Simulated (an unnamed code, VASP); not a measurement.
**Cross-check of Cr2CoO4 (Cochromite) between VASP and the unnamed code**

One calculation is typed for both programs; each brings its own data sets. How far apart do they land? The cell is taken from a series of runs on this material, whose earlier steps may have relaxed, scaled, displaced or heated it; both programs get it as it stands.

Calculated with the unnamed code; plane waves, with VASP 6.6.1 beside it; PBEsol, DFT+U and PBE.

### 1. The structure

The structure is cubic, space group Fd-3m (No. 227). The conventional cell has a = 8.335 Å, b = 8.335 Å, c = 8.335 Å, α = 90.00°, β = 90.00°, γ = 90.00°. Nearest to Cr lie 6 O at 2.00 Å. Nearest to Co lie 4 O at 1.96 Å. O has 1 Co at 1.96 Å and 3 Cr at 2.00 Å nearest. Farther neighbours and most contacts between anions are not listed.

Coordinates:

```cif
data_structure
_symmetry_space_group_name_H-M 'Fd-3m:1'
_symmetry_Int_Tables_number 227
_cell_length_a 8.3346
_cell_length_b 8.3346
_cell_length_c 8.3346
_cell_angle_alpha 90.000
_cell_angle_beta 90.000
_cell_angle_gamma 90.000
_cell_volume 578.97
loop_
_atom_site_label
_atom_site_type_symbol
_atom_site_symmetry_multiplicity
_atom_site_Wyckoff_symbol
_atom_site_fract_x
_atom_site_fract_y
_atom_site_fract_z
_atom_site_occupancy
Cr1 Cr 16 d 0.12500 0.62500 0.12500 1
Co1 Co 8 a 0.25000 0.25000 0.25000 1
O1 O 32 e 0.38600 0.38600 0.38600 1
```

### 2. The unnamed code: relaxation of cell and atoms, PBEsol, DFT+U

The unnamed code runs on its default PAW (the set named soft_2) files.

The relaxed volume is the usual yardstick between codes: in a stiff, nearly cubic crystal its relative difference is about their pressure difference at one cell divided by the bulk modulus.

The input, input.yaml:

```yaml
crystal:
  lattice:
    - [0.0, 4.1673, 4.1673]
    - [4.1673, 0.0, 4.1673]
    - [4.1673, 4.1673, 0.0]
  atoms:
    - { symbol: Cr, position: [0.125, 0.125, 0.125], spin: 3.0 }
    - { symbol: Cr, position: [0.625, 0.125, 0.125], spin: 3.0 }
    - { symbol: Cr, position: [0.125, 0.125, 0.625], spin: 3.0 }
    - { symbol: Cr, position: [0.125, 0.625, 0.125], spin: 3.0 }
    - { symbol: Co, position: [0.75, 0.75, 0.75], spin: 3.0 }
    - { symbol: Co, position: [0.5, 0.5, 0.5], spin: 3.0 }
    - { symbol: O, position: [0.886, 0.886, 0.886] }
    - { symbol: O, position: [0.908, 0.364, 0.364] }
    - { symbol: O, position: [0.886, 0.886, 0.342] }
    - { symbol: O, position: [0.364, 0.908, 0.364] }
    - { symbol: O, position: [0.342, 0.886, 0.886] }
    - { symbol: O, position: [0.364, 0.364, 0.364] }
    - { symbol: O, position: [0.886, 0.342, 0.886] }
    - { symbol: O, position: [0.364, 0.364, 0.908] }
kpoints:
  mp_grid: { grid: [4, 4, 4] }
hamiltonian:
  xc: pbesol
  hubbard:
    sites:
      - { species: Cr, l: d, u_eff: 3.7 }
      - { species: Co, l: d, u_eff: 3.32 }
scf:
  occupations: { method: gaussian, width: 0.02 }
output:
  forces: true
  stress: true
  eigenvalues: true
  populations: true
magnetization:
  spin_polarized: true
relax:
  adjacent_minimum: "off"
  f_tol: 0.005
  max_steps: 60
  cell: { stress_tol: 0.03 }
```

Run with:

```bash
$ dft run input.yaml --threads 4 --pin off --max-ram 16384MiB --backend cpu --events-out ev --progress --plain --runs-dir out
```

Numbers of over 12 decimals in the logs are rounded to 6 here.

The log of the run:

```text
Cr: projections on atomic orbitals take those of the free atom [Ne] 3s2 3p6 3d5 4s1, of charge +0.00 (hamiltonian.pseudopotentials.projection_atoms); the dataset's partial waves leave at most 7.0e-7 of an orbital's norm unspanned inside its sphere
Co: projections on atomic orbitals take those of the free atom [Ne] 3s2 3p6 3d7 4s2, of charge +0.00 (hamiltonian.pseudopotentials.projection_atoms); the dataset's partial waves leave at most 1.4e-6 of an orbital's norm unspanned inside its sphere
O: projections on atomic orbitals take those of the free atom [He] 2s2 2p4, of charge +0.00 (hamiltonian.pseudopotentials.projection_atoms); the dataset's partial waves leave at most 1.9e-8 of an orbital's norm unspanned inside its sphere
Engine: dft, aarch64-unknown-linux-gnu
Pseudopotentials: kind: paw
Pseudopotential: Cr, paw, valence charge 14, recommended cutoff 420 eV (normal), Cr.paw
Pseudopotential: Co, paw, valence charge 17, recommended cutoff 420 eV (normal), Co.paw
Pseudopotential: O, paw, valence charge 6, recommended cutoff 420 eV (normal), O.paw
Functional definition: PBEsol
  exchange = pbesol_x
  correlation = pbesol_c
Crystal: 14 atoms, lattice volume = 144.742 Å³
Basis set: ecut = 420 eV, 2741 PW (Γ), exchange–correlation on 80×80×80 points (8 copies of the dense FFT grid, shifted against one another)
Bands: 94, of which v1, the nominal top of the filled ones, is band 69 counted from 1 (68 counted from 0)
Symmetry: 48 space group operations
Space group: Fd-3m (ITA 227), of the structure as read, at distance tolerance 5.3e-5 Å
Magnetic group: BNS 227.128 (UNI 1630), of the structure as read, at distance tolerance 5.3e-5 Å
k-points: 8 of 64
Non-local potential: Cr, projectors of the file, l = 0: 3, l = 1: 2, l = 2: 3, l = 3: 1
Non-local potential: Co, projectors of the file, l = 0: 3, l = 1: 2, l = 2: 3, l = 3: 1
Non-local potential: O, projectors of the file, l = 0: 2, l = 1: 2, l = 2: 1
PAW form: soft (Blöchl's): semilocal exchange-correlation on the pseudo side does not see the compensation charge
PAW frozen core: Cr, regenerated for the run's functional, and the local potential with it (the file was generated under x = pbe(κ = 0.804, μ = 0.219515), c = pbe(β = 0.066725))
PAW frozen core: Co, regenerated for the run's functional, and the local potential with it (the file was generated under x = pbe(κ = 0.804, μ = 0.219515), c = pbe(β = 0.066725))
PAW frozen core: O, regenerated for the run's functional, and the local potential with it (the file was generated under x = pbe(κ = 0.804, μ = 0.219515), c = pbe(β = 0.066725))
PAW one-centre angular grid: Cr, 590 points (default); XC on 64 Gauss nodes
PAW one-centre angular grid: Co, 590 points (default); XC on 64 Gauss nodes
PAW one-centre angular grid: O, 110 points (default); XC on 64 Gauss nodes
Initial density: superposition of atomic densities (chi_scale 0.1, normalization cell, long waves kept (reshape's long-wave potential 0.01 eV rms))
Starting moments: Σ|m| = 18 μB on 6 of 14 sites
Initial wavefunctions: pseudopotential atomic-orbital guess
Functional: x = pbesol(κ = 0.804, μ = 0.123457), c = pbesol(β = 0.046)
SCF iter   1: F=—  HF=-28062.966746 eV  |F-HF|=—  |Δ(HF+E_count)|=         —  Δρ=3.47e-1 (↑1.19e-1 ↓3.47e-1)  dr2=2.44e2  dr2_m=3.46e1  M=6.000 μB ∫|m|=10.108 μB  β_m=0.30  ethr=3.10e-3  ⟨swp⟩=5.5  Hψ=4679  notcnv=0  defer=27
preconditioner: auto → Kerker (q_TF=auto, 2.707 Å⁻¹)  [metal: Δε(μ)=0.011 eV  Ē_g=11.606 eV  σ=0.020 eV  W_gap=0.29  n_scr=58 (ndim 8)  ℏωp=29.3 eV  f_vac=0.000  D(μ)=23.02/eV (n_scr^D=338)]
spin=Collinear: Kerker preconditioning applied to the charge; magnetization (m = ρ↑ − ρ↓) channel mixes plain (no charge-response kernel on spin).
SCF iter   2: F=—  HF=-28066.250169 eV  |F-HF|=—  |Δ(HF+E_count)|=    3.28e0  Δρ=2.90e-1 (↑1.87e-1 ↓2.90e-1)  dr2=2.29e2  dr2_m=2.08e1  M=22.328 μB ∫|m|=22.360 μB  β_m=1.00  ethr=3.10e-3  ⟨swp⟩=4.0  Hψ=3377  notcnv=0  defer=242
SCF iter   3: F=—  HF=-28052.674227 eV  |F-HF|=—  |Δ(HF+E_count)|=    1.36e1  Δρ=8.41e-2 (↑8.41e-2 ↓4.95e-2)  dr2=4.00e0  dr2_m=4.52e0  M=18.188 μB ∫|m|=19.193 μB  β_m=0.30  ethr=3.10e-3  ⟨swp⟩=3.2  Hψ=3204  notcnv=0  defer=186
SCF iter   4: F=—  HF=-28056.374988 eV  |F-HF|=—  |Δ(HF+E_count)|=    3.70e0  Δρ=6.30e-2 (↑4.09e-2 ↓6.30e-2)  dr2=1.54e0  dr2_m=3.21e0  M=18.000 μB ∫|m|=18.617 μB  β_m=0.30  ethr=2.90e-3  ⟨swp⟩=2.4  Hψ=3089  notcnv=0  defer=178
SCF iter   5: F=—  HF=-28058.753985 eV  |F-HF|=—  |Δ(HF+E_count)|=    2.38e0  Δρ=3.71e-2 (↑3.10e-2 ↓3.71e-2)  dr2=3.89e-1  dr2_m=1.43e0  M=18.000 μB ∫|m|=18.651 μB  β_m=1.00  ethr=1.11e-3  ⟨swp⟩=2.0  Hψ=2117  notcnv=0  defer=178
[...]
SCF converged after 12 iterations
Magnetization: 6.0000 μB (72.0000 up, 66.0000 down)
Absolute magnetization: 18.1921 μB (∫|ρ↑−ρ↓|, with the PAW one-centre terms)
Spin contamination: 5.9212 ħ² per cell (⟨S²⟩ above its minimum at these occupations)
Per-site moments (μB) at R_I (Å): [(2.460314, 0.821463), (2.460314, 0.821463), (2.460314, 0.821463), (2.460314, 0.821463), (-2.415046, 0.813959), (-2.415046, 0.813959), (-0.078167, 0.813959), (-0.078167, 0.813959), (-0.078167, 0.813959), (-0.078167, 0.813959), (-0.078167, 0.813959), (-0.078167, 0.813959), (-0.078167, 0.813959), (-0.078167, 0.813959)]
Free energy (F): -28061.886099 eV
Harris-Foulkes:  -28061.886099 eV  (|F-HF|=2.33e-10)
Internal energy: -28061.886099 eV  (E = F + TS)
E sigma→0 (E₀):  -28061.886099 eV
Fermi energy:    11.853914 eV
--- Per-component energies (eV) ---
  E_band       = -1674.582985
  E_kinetic    = 3644.697285
  E_local      = -15744.945712  (includes V_loc(G=0)·N_el)
  E_nonlocal   = 1648.899483
  E_hartree    = 6441.321806
  E_xc         = -1438.685525
  E_vxc        = -1848.603651  (∫ρ·V_xc dr)
  E_hubbard    = 9.201330  (on-site DFT+U / exact-exchange correction)
  E_vhub       = -38.066375  (the Hubbard potential's part of the band-sum identity)
  E_paw        = -8861.819477  (= ΣΔE_a)
  E_vpaw       = -2219.229383  (= ΣTr[D̂ρ^β])
  E_aug_tail   = 0.021705  (compensation charges beyond the density's cutoff)
  E_ewald      = -13761.876135
  E_core_change = 1.299140  (= ΣΔE_core)
  E_smearing   = -0.000000  (= −TS)
  E_closure    = -0.000000  (closes the sum)
  Σ components = -28061.886099   (vs F -28061.886099, Δ=0.00e0)
--- Forces (eV/Å), atoms counted from 1 ---
  atom   1  Cr     0.00000000     0.00000000    -0.00000000
  atom   2  Cr    -0.00000000     0.00000000    -0.00000000
  atom   3  Cr    -0.00000000     0.00000000     0.00000000
  atom   4  Cr    -0.00000000     0.00000000     0.00000000
  atom   5  Co     0.00000000     0.00000000    -0.00000000
  atom   6  Co    -0.00000000    -0.00000000     0.00000000
  atom   7  O      0.00030954     0.00030954     0.00030954
  atom   8  O     -0.00030954     0.00030954     0.00030954
  atom   9  O     -0.00030954    -0.00030954     0.00030954
  atom  10  O      0.00030954    -0.00030954     0.00030954
  atom  11  O      0.00030954    -0.00030954    -0.00030954
  atom  12  O     -0.00030954    -0.00030954    -0.00030954
  atom  13  O     -0.00030954     0.00030954    -0.00030954
  atom  14  O      0.00030954     0.00030954    -0.00030954
  max |Σ_I F_I| component: 4.07e-18 eV/Å
--- Stress (GPa, compression-positive) ---
       -0.004748      -0.000000       0.000000
       -0.000000      -0.004748      -0.000000
       -0.000000      -0.000000      -0.004748
  P = ⅓ Tr σ = -0.0047 GPa (-0.047 kbar)
--- Band table (eV; the first three rows and the last of 16) ---
  k-point 0 ↑: bands = [... 65 lower, 9.8933, 9.8933, 10.0869, 10.0869, 10.1143, 10.1143, 10.1143, 13.2844, ... 21 higher]
  k-point 1 ↑: bands = [... 65 lower, 9.9363, 9.9363, 10.2043, 10.2043, 10.2695, 10.3055, 10.3055, 13.3815, ... 21 higher]
  k-point 2 ↑: bands = [... 65 lower, 9.8207, 9.8207, 10.2853, 10.2853, 10.3953, 10.6122, 10.6122, 13.5592, ... 21 higher]
  k-point 7 ↓: bands = [... 65 lower, 9.4791, 14.9157, 14.9157, 14.9537, 14.9537, 15.3031, 15.3031, 15.3254, ... 21 higher]
Occupation matrices written to <dir>
--- Relaxed structure (3 steps of the walk, 3 accepted, 1 SCFs on fresh bases) ---
  F+E_penalty+E_count = -28061.88609895 eV   max|allowed force component| = 3.095e-4 eV/Å   (the final SCF, on the basis selected at the relaxed cell)
  cell:  # Å, volume = 144.8031 Å³
    - [0, 4.167887, 4.167887]
    - [4.167887, 0, 4.167887]
    - [4.167887, 4.167887, 0]
  atoms:
    - { symbol: Cr, position: [0.125, 0.125, 0.125] }
    - { symbol: Cr, position: [0.625000, 0.125, 0.125000] }
    - { symbol: Cr, position: [0.125, 0.125, 0.625000] }
    - { symbol: Cr, position: [0.125, 0.625000, 0.125000] }
    - { symbol: Co, position: [0.75, 0.75, 0.75] }
    - { symbol: Co, position: [0.5, 0.5, 0.5] }
    - { symbol: O, position: [0.886670, 0.886670, 0.886670] }
    - { symbol: O, position: [0.910009, 0.363330, 0.363330] }
    - { symbol: O, position: [0.886670, 0.886670, 0.339991] }
    - { symbol: O, position: [0.363330, 0.910009, 0.363330] }
    - { symbol: O, position: [0.339991, 0.886670, 0.886670] }
    - { symbol: O, position: [0.363330, 0.363330, 0.363330] }
    - { symbol: O, position: [0.886670, 0.339991, 0.886670] }
    - { symbol: O, position: [0.363330, 0.363330, 0.910009] }
--- Löwdin populations: 14 sites ---
  site symbol       q [e]    m [muB]
     0     Cr     12.7594     2.9666
     1     Cr     12.7594     2.9666
     2     Cr     12.7594     2.9666
     3     Cr     12.7594     2.9666
     4     Co     15.7933    -2.5954
     5     Co     15.7933    -2.5954
     6      O      6.8318    -0.0975
     7      O      6.8318    -0.0975
     8      O      6.8318    -0.0975
     9      O      6.8318    -0.0975
    10      O      6.8318    -0.0975
    11      O      6.8318    -0.0975
    12      O      6.8318    -0.0975
    13      O      6.8318    -0.0975
  spilling = 0.005225 (of n_electrons = 138.000000)
```

Run time: 40 s. Hardware: 4 threads of Arm Neoverse V1, shared host; peak memory 0.88 GiB.

In the SCF lines HF is the Harris–Foulkes energy and dr2 the Hartree energy of the density residual, in eV; the loop may stop once dr2 is under the threshold and the program's other checks hold. Hψ counts applications of the Hamiltonian.

[end of part 1 of 3]

[Lines on the potential files, build, host, timing and source positions are cut from VASP's logs without a mark.]

[Logs are printed without paths, hosts, clocks, repeated set-up lines and the standing remarks that a program may print on its own settings, such as how far it seeks lower states.]

[Hosts, paths, dates, database ids (printed as entryN), source tags and the programs' standing remarks are cut or masked in the printed files.]

[VASP runs that did not converge can be left out without a line of their own.]
